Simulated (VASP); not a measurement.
# CaHg (Pm-3m) in VASP: elastic constants with PBEsol

Aim: the elastic constants of CaHg with PBEsol.

All numbers are computed with VASP 6.6.1; they aren't measurements. Logs are shortened: lines on timing, memory, paths and dates and some standing lists are left out, and cuts for length are marked.

## Step 1: The cell of the first run

The structure is cubic, space group Pm-3m (No. 221). The conventional cell has a = 3.719 Å, b = 3.719 Å, c = 3.719 Å, α = 90.00°, β = 90.00°, γ = 90.00°. Within 4.2 Å of Ca (site symmetry m-3m) lie 8 Hg at 3.22 Å and 6 Ca at 3.72 Å. Within 4.2 Å of Hg (site symmetry m-3m) lie 8 Ca at 3.22 Å and 6 Hg at 3.72 Å.

## Step 2: Elastic constants, PBEsol

Contents of INCAR:

```
SYSTEM = CaHg
ALGO = Normal
EDIFF = 1E-8
ENCUT = 500
GGA = PS
GGA_COMPAT = .FALSE.
IBRION = 6
ISIF = 3
ISMEAR = -1
LASPH = .TRUE.
LCHARG = .FALSE.
LREAL = .FALSE.
LWAVE = .FALSE.
NBANDS = 18
NELM = 120
NFREE = 2
NSW = 1
POTIM = 0.015
PREC = Accurate
SIGMA = 0.05
```

Contents of KPOINTS:

```
k-points
0
G
  12 12 12
  0 0 0
```

Contents of POSCAR:

```
CaHg
1.0
    3.7187062518      0.0000000000      0.0000000000
    0.0000000000      3.7187062518      0.0000000000
    0.0000000000      0.0000000000      3.7187062518
Ca Hg
1 1
Direct
    0.0000000000      0.0000000000      0.0000000000
    0.5000000000      0.5000000000      0.5000000000
```

Potentials or basis: VASP PAW PBE potentials, release 64 (Ca_sv, Hg).

The run is started by

```bash
$ cat potpaw_PBE.64/Ca_sv/POTCAR potpaw_PBE.64/Hg/POTCAR > POTCAR
$ mpirun -np 1 vasp_std > vasp.out
```

OUTCAR:

```text
SYSTEM = CaHg
   EDIFF = 1E-8
   ENCUT = 500
   GGA = PS
   IBRION = 6
   ISIF = 3
   ISMEAR = -1
   LASPH = .TRUE.
   LREAL = .FALSE.
   NELM = 120
   NFREE = 2
   NSW = 1
   POTIM = 0.015
   PREC = Accurate

 ion  position               nearest neighbor table
   1  0.000  0.000  0.000-   2 3.22   2 3.22   2 3.22   2 3.22   2 3.22   2 3.22   2 3.22   2 3.22

   2  0.500  0.500  0.500-   1 3.22   1 3.22   1 3.22   1 3.22   1 3.22   1 3.22   1 3.22   1 3.22

  LATTYP: Found a simple cubic cell.
 ALAT       =     3.7187062518

  Lattice vectors:

 A1 = (   3.7187062518,   0.0000000000,   0.0000000000)
 A2 = (   0.0000000000,   3.7187062518,   0.0000000000)
 A3 = (   0.0000000000,   0.0000000000,   3.7187062518)

Analysis of symmetry for initial positions (statically):
=====================================================================
 Subroutine PRICEL returns:
 Original cell was already a primitive cell.

 Routine SETGRP: Setting up the symmetry group for a
 simple cubic supercell.

 Subroutine GETGRP returns: Found 48 space group operations
 (whereof 48 operations were pure point group operations)
 out of a pool of 48 trial point group operations.

The static configuration has the point symmetry O_h .

Analysis of symmetry for dynamics (positions and initial velocities):
=====================================================================
 Subroutine PRICEL returns:
 Original cell was already a primitive cell.

 Routine SETGRP: Setting up the symmetry group for a
 simple cubic supercell.

 Subroutine GETGRP returns: Found 48 space group operations
 (whereof 48 operations were pure point group operations)
 out of a pool of 48 trial point group operations.

The dynamic configuration has the point symmetry O_h .

 Subroutine INISYM returns: Found 48 space group operations
 (whereof 48 operations are pure point group operations),
 and found     1 'primitive' translations

----------------------------------------------------------------------------------------

                                     Primitive cell

  volume of cell :      51.4252

  direct lattice vectors                    reciprocal lattice vectors
     3.718706252  0.000000000  0.000000000     0.268910727  0.000000000  0.000000000
     0.000000000  3.718706252  0.000000000     0.000000000  0.268910727  0.000000000
     0.000000000  0.000000000  3.718706252     0.000000000  0.000000000  0.268910727

  length of vectors
     3.718706252  3.718706252  3.718706252     0.268910727  0.268910727  0.268910727

  position of ions in fractional coordinates (direct lattice)
     0.000000000  0.000000000  0.000000000
     0.500000000  0.500000000  0.500000000

  ion indices of the primitive-cell ions
   primitive index   ion index
                 1           1
                 2           2

----------------------------------------------------------------------------------------

 KPOINTS: k-points

Automatic generation of k-mesh.
 Grid dimensions read from file:
 generate k-points for:   12   12   12

 Generating k-lattice:

  Cartesian coordinates                     Fractional coordinates (reciprocal lattice)
[... 92 lines left out ...]
 non-spin polarized calculation
  energy-cutoff  :      500.00
  volume of cell :       51.43
 maximum number of plane-waves:      1332
 NGX is ok and might be reduce to    28
   NGX = 13   NGY = 13   NGZ = 13

--------------------------------------- Ionic step        1  -------------------------------------------

 number of electron      21.9999997 magnetization

 Free energy of the ion-electron system (eV)
  ---------------------------------------------------
  ext. energy  EPLUGINS =         0.00000000
  ---------------------------------------------------
  free energy    TOTEN  =        -3.94002903 eV

  energy without entropy =       -3.92977346  energy(sigma->0) =       -3.93490124

------------------------ aborting loop because EDIFF is reached ----------------------------------------

  FORCE on cell =-STRESS in cart. coord.  units (eV):
  Direction    XX          YY          ZZ          XY          YZ          ZX
  --------------------------------------------------------------------------------------
  -------------------------------------------------------------------------------------
  Total        0.0260704      0.0260704      0.0260704      0.0000000      0.0000000      0.0000000
  in kB        0.8122373      0.8122373      0.8122373      0.0000000      0.0000000      0.0000000
  external PRESSURE =       0.8122373 kB  Pullay stress =       0.0000000 kB
[... 89 lines left out ...]
  FREE ENERGIE OF THE ION-ELECTRON SYSTEM (eV)
  ---------------------------------------------------
  free  energy   TOTEN  =        -3.9375756643 eV

  energy  without entropy=       -3.9278595553  energy(sigma->0) =       -3.93271761

 E-fermi :   3.2394     XC(G=0):  -9.9997

 val. band max:        3.2349972858   @ k =   0.3333   0.3333   0.4167
 cond. band min:       3.2411827746   @ k =   0.3333   0.2500   0.3333
 fundamental gap:      0.0061854888
 Fermi energy:         3.2394351081

 k-point     1 :       0.0000    0.0000    0.0000
  band No.  band energies     occupation
      1     -37.8740      2.00000
      2     -18.9252      2.00000
      3     -18.9196      2.00000
      4     -18.9196      2.00000
      5      -4.2907      2.00000
      6      -4.2797      2.00000
[... 493 lines left out ...]
     17       8.7906      0.00000
     18      10.3060      0.00000

 [... further k-points ...]

[... ionic steps 4 to 14 ...]

--------------------------------------- Ionic step       15  -------------------------------------------

 number of electron      21.9999999 magnetization

------------------------ aborting loop because EDIFF is reached ----------------------------------------
[... 67 lines left out ...]
--------------------------------------- Ionic step       17  -------------------------------------------

 number of electron      21.9999997 magnetization

 Free energy of the ion-electron system (eV)
  ---------------------------------------------------
  ext. energy  EPLUGINS =         0.00000000
  ---------------------------------------------------
  free energy    TOTEN  =        -3.93978062 eV

  energy without entropy =       -3.92952463  energy(sigma->0) =       -3.93465262

 E-fermi :   3.3298     XC(G=0): -10.0680

 val. band max:        3.3198652908   @ k =   0.3333   0.3333   0.3333
 cond. band min:       3.3494349144   @ k =   0.3333   0.3333   0.2500
 fundamental gap:      0.0295696235
 Fermi energy:         3.3298297532

 k-point     1 :       0.0000    0.0000    0.0000
  band No.  band energies     occupation
      1     -37.7424      2.00000
      2     -18.7910      2.00000
      3     -18.7910      2.00000
      4     -18.7910      2.00000
      5      -4.2386      2.00000
      6      -4.2384      2.00000
[... 524 lines left out ...]
  FREE ENERGIE OF THE ION-ELECTRON SYSTEM (eV)
  ---------------------------------------------------
  free  energy   TOTEN  =        -3.9397806158 eV

  energy  without entropy=       -3.9295246312  energy(sigma->0) =       -3.93465262

 INTERNAL STRAIN TENSORS FROM STRAINED CELLS
 ============================================

 INTERNAL STRAIN TENSOR FOR ION    1 for displacements in x,y,z  (eV/Angst):
          X           Y           Z          XY          YZ          ZX
  --------------------------------------------------------------------------------
  x     0.00000     0.00000     0.00000     0.00000     0.00000     0.00000
  y     0.00000     0.00000     0.00000     0.00000     0.00000     0.00000
  z     0.00000     0.00000     0.00000     0.00000     0.00000     0.00000

 INTERNAL STRAIN TENSORS FROM DISPLACED ATOMS
 ============================================

 INTERNAL STRAIN TENSOR FOR ION    1 for displacements in x,y,z  (eV/Angst):
          X           Y           Z          XY          YZ          ZX
  --------------------------------------------------------------------------------
  x     0.00000     0.00000     0.00000     0.00000     0.00000     0.00000
  y     0.00000     0.00000     0.00000     0.00000     0.00000     0.00000
  z     0.00000     0.00000     0.00000     0.00000     0.00000     0.00000

 INTERNAL STRAIN TENSOR FOR ION    2 for displacements in x,y,z  (eV/Angst):
          X           Y           Z          XY          YZ          ZX
  --------------------------------------------------------------------------------
  x     0.00000     0.00000     0.00000     0.00000     0.00000     0.00000
  y     0.00000     0.00000     0.00000     0.00000     0.00000     0.00000
  z     0.00000     0.00000     0.00000     0.00000     0.00000     0.00000

 Eigenvectors and eigenvalues of the dynamical matrix
 ----------------------------------------------------

   1 f  =    4.013154 THz    25.215392 2PiTHz  133.864415 cm-1    16.597065 meV
             X         Y         Z           dx          dy          dz
      0.000000  0.000000  0.000000    -0.000000    0.912651   -0.000000
      1.859353  1.859353  1.859353    -0.000000   -0.408739    0.000000
[... 21 lines left out ...]
   6 f/i=    0.002902 THz     0.018234 2PiTHz    0.096803 cm-1     0.012002 meV
             X         Y         Z           dx          dy          dz
      0.000000  0.000000  0.000000     0.000000   -0.408739    0.000000
      1.859353  1.859353  1.859353     0.000000   -0.912651    0.000000

--------------------------------------------------------------------------------------------------------

 ELASTIC MODULI CONTR FROM IONIC RELAXATION (kBar)
 Direction    XX          YY          ZZ          XY          YZ          ZX
 --------------------------------------------------------------------------------
 XX           0.0000      0.0000      0.0000      0.0000      0.0000      0.0000
 YY           0.0000      0.0000      0.0000      0.0000      0.0000      0.0000
 ZZ           0.0000      0.0000      0.0000      0.0000      0.0000      0.0000
 XY           0.0000      0.0000      0.0000      0.0000      0.0000      0.0000
 YZ           0.0000      0.0000      0.0000      0.0000      0.0000      0.0000
 ZX           0.0000      0.0000      0.0000      0.0000      0.0000      0.0000
 --------------------------------------------------------------------------------

 TOTAL ELASTIC MODULI (kBar)
 Direction    XX          YY          ZZ          XY          YZ          ZX
 --------------------------------------------------------------------------------
 XX         555.8152    359.0510    359.0510      0.0000     -0.0000      0.0000
 YY         359.0510    555.8152    359.0510     -0.0000     -0.0000     -0.0000
 ZZ         359.0510    359.0510    555.8152      0.0000     -0.0000      0.0000
 XY           0.0000     -0.0000      0.0000    312.5565      0.0000      0.0000
 YZ          -0.0000     -0.0000     -0.0000      0.0000    312.5565      0.0000
 ZX           0.0000     -0.0000      0.0000      0.0000      0.0000    312.5565
 --------------------------------------------------------------------------------
```

It took 17 min on 1 thread of Intel Xeon 6975P-C (Granite Rapids), shared host; peak memory 0.78 GiB.

Results:

```yaml
Elastic_constants_C11_C12_C44: 56, 36, 31 GPa
Voigt_bulk_modulus: 42 GPa
Highest_phonon_frequency_at_Γ: 134 cm⁻¹
```

Phonon frequencies in cm⁻¹ (negative: imaginary):
| q point | frequencies |
| --- | --- |
| (0.000, 0.000, 0.000) | 0 0 0 134 134 134 |

Elastic tensor in Voigt notation (GPa, in the Cartesian axes of the cell as first typed):
```
56 36 36  0  0  0
36 56 36  0  0  0
36 36 56  0  0  0
 0  0  0 31  0  0
 0  0  0  0 31  0
 0  0  0  0  0 31
```

Clamped-ion elastic tensor (GPa):
```
56 36 36  0  0  0
36 56 36  0  0  0
36 36 56  0  0  0
 0  0  0 31  0  0
 0  0  0  0 31  0
 0  0  0  0  0 31
```

Caveat: the PAW data sets were made with another functional, which shifts forces and pressure a little; spin-orbit coupling is left out, which moves the levels of the heavy elements.
